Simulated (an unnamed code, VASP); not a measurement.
# Cross-check of HfS2 between VASP and the unnamed code, part 2 of 2

Wanted: the spread between two codes on one cell, functional and k mesh.

VASP 6.6.1 and the unnamed code.

So far. Step 4 (Comparison): The forces differ by 46 meV/Å r.m.s., which is 66.4 % of the r.m.s. force of 0.07 eV/Å (both taken over all components).

## (6) VASP: single point, RPBE

Level of this step: RPBE; plane waves and PAW (S, Hf) (VASP).

With cell and atoms fixed, the geometry can't cause a difference; cores, projectors, grids and the points listed under the comparison can.

INCAR

```
SYSTEM = HfS2
PREC = Normal
ENCUT = 350
EDIFF = 1E-06
NELM = 120
ISMEAR = 0
SIGMA = 0.05
LREAL = .FALSE.
ALGO = Normal
GGA = RP
NBANDS = 22
LORBIT = 11
LWAVE = .FALSE.
LCHARG = .FALSE.
KPAR = 4
IDIPOL = 3
LDIPOL = .TRUE.
DIPOL = 0.5 0.5 0.5
LVHAR = .TRUE.
LVACPOTAV = .TRUE.
```

POSCAR

```
HfS2
1.0
    3.6396641800      0.0000000000      0.0000000000
   -1.8198320900      3.1520416410      0.0000000000
    0.0000000000      0.0000000000     23.9143686843
S Hf
4 2
Direct
    0.3333333330      0.6666666670      0.6863810160
    0.6666666670      0.3333333330      0.5668375630
    0.3333333330      0.6666666670      0.4331624370
    0.6666666670      0.3333333330      0.3136189840
    0.0000000000      0.0000000000      0.6266092900
    0.0000000000      0.0000000000      0.3733907100
```

KPOINTS

```
Automatic mesh
0
Gamma
9 9 1
0 0 0
```

PAW data sets: S and Hf (PBE family, release 64).

Launch:

```console
> mpirun -np 4 vasp_std
```

Numbers of over 12 decimals in the logs are rounded to 6 here.

The log of the run:

```text
[banner, memory and clock lines left out]
running    4 mpi-ranks, on    1 nodes
[...]
|                                                                             |
|               ----> ADVICE to this user running VASP <----                  |
|                                                                             |
|     You enforced a specific xc type in the INCAR file but a different       |
|     [... a line on the potential file left out ...]
|     I HOPE YOU KNOW WHAT YOU ARE DOING!                                     |
|                                                                             |

 LDA part: xc-table for (Slater+PW92), standard interpolation
 POSCAR, INCAR and KPOINTS ok, starting setup
[...]
entering main loop
       N       E                     dE             d eps       ncg     rms          rms(c)
DAV:   1     0.183281886682E+03    0.18328E+03   -0.94733E+03   528   0.820E+02
DAV:   2    -0.235215740171E+02   -0.20680E+03   -0.19812E+03   824   0.186E+02
DAV:   3    -0.469739634105E+02   -0.23452E+02   -0.23192E+02   666   0.723E+01
DAV:   4    -0.476709366289E+02   -0.69697E+00   -0.69331E+00   698   0.147E+01
[...]
DAV:  22    -0.438902191457E+02   -0.78067E-05   -0.45546E-07   384   0.233E-03    0.476E-03
DAV:  23    -0.438902240495E+02   -0.49039E-05   -0.58074E-07   398   0.298E-03    0.255E-03
DAV:  24    -0.438902242251E+02   -0.17556E-06   -0.65993E-08   282   0.126E-03
 [... a notice as in an earlier step ...]

   1 F= -.43890224E+02 E0= -.43890224E+02  d E =-.862368E-14
```

Hardware: 4 MPI ranks of AMD EPYC 7R43 (Zen 3), shared host.

OUTCAR, selected parts (step 6):

```text
  Total        2.3559936      2.3559936      2.6807902      0.0000000     -0.0000000      0.0000000
  in kB       13.7585450     13.7585450     15.6552940      0.0000000     -0.0000000      0.0000000
  external PRESSURE =      14.3907947 kB  Pullay stress =       0.0000000 kB

 POSITION                                       TOTAL-FORCE (eV/Angst)
 -----------------------------------------------------------------------------------
     -0.00000      2.10136     16.41437        -0.000000      0.000000      0.361170
      1.81983      1.05068     13.55556         0.000000     -0.000000     -0.212795
     -0.00000      2.10136     10.35881        -0.000000      0.000000      0.212795
      1.81983      1.05068      7.50000         0.000000     -0.000000     -0.361170
      0.00000      0.00000     14.98497         0.000000      0.000000      0.030864
      0.00000      0.00000      8.92940         0.000000     -0.000000     -0.030864
 -----------------------------------------------------------------------------------
    total drift:                               -0.000000     -0.000000     -0.000000

  FREE ENERGIE OF THE ION-ELECTRON SYSTEM (eV)
  ---------------------------------------------------
  free  energy   TOTEN  =       -43.8902242251 eV

  energy  without entropy=      -43.8902242251  energy(sigma->0) =      -43.89022423

[... 2 parts as in an earlier step ...]

[... 1 further part left out ...]
[key lines of the parts left out:]
E-fermi :  -1.3627
```

## (7) the unnamed code: single point, RPBE

The same cell, functional, mesh and smearing now go to the unnamed code, which takes its cutoff from its data sets.

input.yaml

```yaml
crystal:
  lattice:
    - [3.63966418, 0.0, 0.0]
    - [-1.81983209, 3.152041641, 0.0]
    - [0.0, 0.0, 23.9143686843]
  atoms:
    - { symbol: S, position: [0.333333333, 0.666666667, 0.686381016] }
    - { symbol: S, position: [0.666666667, 0.333333333, 0.566837563] }
    - { symbol: S, position: [0.333333333, 0.666666667, 0.433162437] }
    - { symbol: S, position: [0.666666667, 0.333333333, 0.313618984] }
    - { symbol: Hf, position: [0.0, 0.0, 0.62660929] }
    - { symbol: Hf, position: [0.0, 0.0, 0.37339071] }
hamiltonian:
  xc: rpbe
  pseudopotentials: { kind: paw }
kpoints:
  mp_grid: { grid: [9, 9, 1] }
scf:
  occupations: { method: gaussian, width: 0.05 }
  n_extra_bands: 5
efield:
  axis: 3
  dipole_correction: true
  ramp_width: 0.04
output:
  forces: true
  eigenvalues: true
```

Launch:

```console
> dft run input.yaml --threads 4 --pin off --max-ram 9216MiB --backend cpu --events-out ev --progress --plain --runs-dir out
```

The log of the run:

```text
[...]
Crystal: 6 atoms, lattice volume = 274.355 Å³
Basis set: ecut = 420 eV, 5275 PW (Γ), exchange–correlation on 50×50×320 points (8 copies of the dense FFT grid, shifted against one another)
Bands: 43, of which v1, the nominal top of the filled ones, is band 38 counted from 1 (37 counted from 0)
Symmetry: 6 space group operations
[...]
k-point 0: bands = [... 34 lower, 1.1124, 1.1124, 1.1559, 1.1559, 3.2737, 3.2737, 3.2882, 3.2882, ... 1 higher]
  k-point 1: bands = [... 34 lower, 0.4157, 0.7893, 0.8444, 0.9063, 3.2820, 3.3024, 3.6854, 3.6979, ... 1 higher]
  k-point 2: bands = [... 34 lower, 0.3011, 0.3657, 0.5962, 0.8813, 2.9981, 3.0342, 4.3955, 4.4121, ... 1 higher]
  k-point 11: bands = [... 34 lower, -0.6856, -0.6071, -0.6071, -0.4969, 3.9555, 4.0320, 4.8084, 4.8084, ... 1 higher]
[key lines of the parts left out:]
SCF converged after 8 iterations
Free energy (F): -35099.171049 eV
Fermi energy:    1.839362 eV
Dipole field:    D = -0.000001 V/Å  (p = -0.000001 e·Å, saw-weighted, corrected)
Work function:   Φ+ = 5.6438 eV   Φ− = 5.6437 eV
```

Elapsed: 3.7 s, on 4 threads of Arm Neoverse V2, shared host; peak memory 0.62 GiB; 13 s of CPU time.

## (8) Differences

What differs besides the data sets and the points named for the pairs above, as far as they apply: the unnamed code makes its cores anew for this functional, VASP keeps those of its PBE data sets. Total energies have different zeros and are not compared.

The two programs side by side:

```
              quantity  unnamed  VASP  difference
gap on the k mesh (eV)   1.369  1.351      +0.018
```

Forces (eV/Å; atoms numbered as in POSCAR):

```
atom       unnamed x, y, z          VASP x, y, z
  S1   0.000, 0.000, 0.475   0.000, 0.000, 0.361
  S2  0.000, 0.000, -0.324  0.000, 0.000, -0.213
  S3   0.000, 0.000, 0.324   0.000, 0.000, 0.213
  S4  0.000, 0.000, -0.475  0.000, 0.000, -0.361
 Hf5   0.000, 0.000, 0.030   0.000, 0.000, 0.031
 Hf6  0.000, 0.000, -0.030  0.000, 0.000, -0.031
```

The forces differ by 53 meV/Å r.m.s., which is 37.9 % of the r.m.s. force of 0.14 eV/Å (both taken over all components).

## (9) Looking for the cause

The difference is large enough to ask for its cause, so further runs change the set-up of one program at a time, as the table lists.

| run | r.m.s. force difference (meV/Å) |
| --- | --- |
| as above | 53 |
| cores kept as stored, as VASP does | 52 |
| unnamed code's larger PAW set (cutoff 620 eV) | 56 |
| norm-conserving potentials (cutoff 789 eV) | 26 |

Wall times of the further runs, in the table's order: the unnamed code 3.5 s, the unnamed code 9.1 s and the unnamed code 8.2 s, on 4 threads of Arm Neoverse V2, shared host.

## (10) VASP: single point, PBE, spin-orbit coupling

A single point gives forces, pressure and levels at one fixed geometry, so differences don't come from the geometry; what else differs is listed under the comparison.

INCAR: that of step 6 with these lines changed.

```diff
@@ -9,4 +9,10 @@
 ALGO = Normal
-GGA = RP
-NBANDS = 22
+GGA = PE
+LNONCOLLINEAR = .TRUE.
+MAGMOM = 0 0 0 0 0 0 0 0 0 0 0 0 0 0 0 0 0 0
+NBANDS = 44
+GGA_COMPAT = .FALSE.
+LASPH = .TRUE.
+LSORBIT = .TRUE.
+LMAXMIX = 4
 LORBIT = 11
```

POSCAR is that of step 6.

KPOINTS is that of step 6.

Launch:

```console
> mpirun -np 4 vasp_ncl
```

The log of the run:

```text
[... set-up lines as in an earlier step ...]
 entering main loop
       N       E                     dE             d eps       ncg     rms          rms(c)
DAV:   1     0.178978794753E+03    0.17898E+03   -0.93986E+03  1104   0.821E+02
DAV:   2    -0.239643865117E+02   -0.20294E+03   -0.19596E+03  1504   0.192E+02
DAV:   3    -0.489567462298E+02   -0.24992E+02   -0.24709E+02  1280   0.744E+01
DAV:   4    -0.497930677240E+02   -0.83632E+00   -0.83189E+00  1408   0.158E+01
[...]
DAV:  24    -0.460540739633E+02   -0.10970E-05   -0.70201E-08   544   0.115E-03    0.125E-03
DAV:  25    -0.460540762146E+02   -0.22512E-05   -0.12660E-07   668   0.109E-03    0.121E-04
DAV:  26    -0.460540765858E+02   -0.37126E-06   -0.27012E-08   548   0.592E-04
 [... a notice as in an earlier step ...]

   1 F= -.46054077E+02 E0= -.46054077E+02  d E =-.359910E-14  mag=    -0.0000     0.0000     0.0000
```

OUTCAR, selected parts (step 10):

```text
  Total        0.3235185      0.3235185      1.1539719     -0.0000000     -0.0000000      0.0000000
  in kB        1.8892853      1.8892853      6.7389718     -0.0000000     -0.0000000      0.0000000
  external PRESSURE =       3.5058475 kB  Pullay stress =       0.0000000 kB

 POSITION                                       TOTAL-FORCE (eV/Angst)
 -----------------------------------------------------------------------------------
     -0.00000      2.10136     16.41437         0.000000      0.000000      0.160744
      1.81983      1.05068     13.55556        -0.000000     -0.000000     -0.109629
     -0.00000      2.10136     10.35881        -0.000000      0.000000      0.109629
      1.81983      1.05068      7.50000         0.000000     -0.000000     -0.160744
      0.00000      0.00000     14.98497         0.000000     -0.000000      0.018582
      0.00000      0.00000      8.92940         0.000000      0.000000     -0.018582
 -----------------------------------------------------------------------------------
    total drift:                               -0.000000      0.000000     -0.000000

  FREE ENERGIE OF THE ION-ELECTRON SYSTEM (eV)
  ---------------------------------------------------
  free  energy   TOTEN  =       -46.0540765858 eV

  energy  without entropy=      -46.0540765858  energy(sigma->0) =      -46.05407659

 magnetization (x)
# of ion       s       p       d       tot
------------------------------------------
    1       -0.000   0.000   0.000  -0.000
    2        0.000  -0.000   0.000  -0.000
    3        0.000  -0.000   0.000  -0.000
    4       -0.000   0.000   0.000  -0.000
    5        0.000   0.000   0.000   0.000
    6        0.000   0.000  -0.000  -0.000
--------------------------------------------------
tot          0.000  -0.000  -0.000  -0.000

 magnetization (y)
# of ion       s       p       d       tot
------------------------------------------
    1       -0.000   0.000   0.000   0.000
    2        0.000  -0.000   0.000  -0.000
    3        0.000  -0.000   0.000  -0.000
    4        0.000  -0.000   0.000  -0.000
    5        0.000  -0.000   0.000  -0.000
    6        0.000  -0.000   0.000  -0.000
--------------------------------------------------
tot          0.000  -0.000   0.000  -0.000

 magnetization (z)
# of ion       s       p       d       tot
------------------------------------------
    1        0.000   0.000   0.000   0.000
    2        0.000   0.000   0.000   0.000
    3        0.000   0.000   0.000   0.000
    4        0.000   0.000   0.000   0.000
    5        0.000   0.000   0.000   0.000
    6        0.000   0.000   0.000   0.000
--------------------------------------------------
tot          0.000   0.000   0.000   0.000

[... 1 part as in an earlier step ...]

[... 2 further parts left out ...]
[key lines of the parts left out:]
E-fermi :  -1.3574
```

## (11) the unnamed code: single point, PBE, spin-orbit coupling

The same cell, functional, mesh and smearing now go to the unnamed code, which takes its cutoff from its data sets.

input.yaml: that of step 7 with these lines changed.

```diff
@@ -13,4 +13,7 @@
 hamiltonian:
-  xc: rpbe
-  pseudopotentials: { kind: paw }
+  xc: pbe
+  pseudopotentials: { kind: paw_fr }
+magnetization:
+  noncollinear: true
+  spin_orbit: true
 kpoints:
@@ -19,3 +22,3 @@
   occupations: { method: gaussian, width: 0.05 }
-  n_extra_bands: 5
+  n_extra_bands: 10
 efield:
@@ -27 +30,5 @@
   eigenvalues: true
+  write_density: true
+  write_potential: true
+  elf: true
+  volumetric_format: npy
```

Launch:

```console
> dft run input.yaml --threads 4 --pin off --max-ram 9216MiB --backend cpu --events-out ev --progress --plain --runs-dir out
```

The log of the run:

```text
[...]
non-collinear run that drives no moment, with spin-orbit: no starting moment large enough to seed its density (crystal.atoms[].spin), no starting occupations that ask for one, no magnetisation constraint and no magnetic field, so the semilocal B_xc is pinned to zero
Crystal: 6 atoms, lattice volume = 274.355 Å³
[...]
k-point 1: bands = [... 72 lower, 0.7551, 0.7551, 0.8644, 0.8644, 3.1444, 3.1444, 3.1630, 3.1631, ... 6 higher]
  k-point 2: bands = [... 72 lower, 0.5280, 0.5280, 0.8157, 0.8157, 2.8613, 2.8613, 2.8980, 2.8980, ... 6 higher]
  k-point 11: bands = [... 72 lower, -0.6684, -0.6683, -0.5591, -0.5591, 3.8019, 3.8019, 3.8799, 3.8799, ... 6 higher]
[key lines of the parts left out:]
SCF converged after 11 iterations
Magnetization: |M| = 0.0000 μB,  M = (+0.0000, +0.0000, +0.0000) μB
Free energy (F): -35097.661029 eV
Fermi energy:    1.772878 eV
Dipole field:    D = 0.000095 V/Å  (p = 0.000143 e·Å, saw-weighted, corrected)
Work function:   Φ+ = 5.6951 eV   Φ− = 5.6973 eV
```

Wall time 36 s (4 threads); peak memory 2.2 GiB; 2.3 min of CPU time.

## (12) Comparison

What differs besides the data sets and the points named for the pairs above, as far as they apply: spin-orbit coupling enters by fully relativistic files in the unnamed code and inside the spheres in VASP; the data sets hold 76 valence electrons in the unnamed code (fully relativistic PAW (standard-fr) files) and 32 in VASP. Total energies have different zeros and are not compared.

Compared:

```
              quantity  unnamed  VASP  difference
gap on the k mesh (eV)   1.232  1.227      +0.005
```

Forces (eV/Å; atoms numbered as in POSCAR):

```csv
atom,"unnamed code x, y, z","VASP x, y, z"
S1,"0.000, 0.000, 0.255","0.000, 0.000, 0.161"
S2,"0.000, 0.000, -0.202","0.000, 0.000, -0.110"
S3,"0.000, 0.000, 0.202","0.000, 0.000, 0.110"
S4,"0.000, 0.000, -0.255","0.000, 0.000, -0.161"
Hf5,"0.000, 0.000, 0.018","0.000, 0.000, 0.019"
Hf6,"0.000, 0.000, -0.017","0.000, 0.000, -0.019"
```

The forces differ by 44 meV/Å r.m.s., which is 67.5 % of the r.m.s. force of 0.07 eV/Å (both taken over all components).

## (13) Further runs

The difference is large enough to ask for its cause, so further runs change the set-up of one program at a time, as the table lists.

```csv
run,r.m.s. force difference (meV/Å)
as above,44
The unnamed code's larger PAW set (cutoff 620 eV),47
norm-conserving potentials (cutoff 789 eV),40
```

Wall times of the further runs, in the table's order: the unnamed code 88 s and the unnamed code 52 s, on 4 threads of Arm Neoverse V2, shared host.

## (14) Outcome

```json
{
 "r.m.s. force difference (single point, PBE)": "46 meV/Å",
 "r.m.s. force difference (single point, RPBE)": "53 meV/Å",
 "r.m.s. force difference (single point, PBE, spin-orbit coupling)": "44 meV/Å"
}
```

What this shows: The r.m.s. force difference is 53 meV/Å (single point, RPBE), beyond the 12 meV/Å picked in this series as the mark of a large difference. For single point, PBE: no further run halves the r.m.s. force difference; only the unnamed code's side was varied, and the unnamed code's runs with other potentials lie closer to each other than to VASP, which for this quantity points to VASP's side; this was not tested here. For single point, RPBE: with norm-conserving potentials (cutoff 789 eV) the r.m.s. force difference shrinks in size, from 53 to 26 meV/Å. For single point, PBE, spin-orbit coupling: no further run halves the r.m.s. force difference; only the unnamed code's side was varied, and the unnamed code's runs with other potentials lie closer to each other than to VASP, which for this quantity points to VASP's side; this was not tested here. 4 further runs on this material are not shown. Differences of this kind measure data sets and numerical settings, not the functional's error against experiment.

[Lines on the potential files, build, host, timing and source positions are cut from VASP's logs without a mark.]

[Logs are printed without paths, hosts, clocks, repeated set-up lines and the standing remarks that a program may print on its own settings, such as how far it seeks lower states.]

[Hosts, paths, dates, database ids (printed as entryN), source tags and the programs' standing remarks are cut or masked in the printed files.]
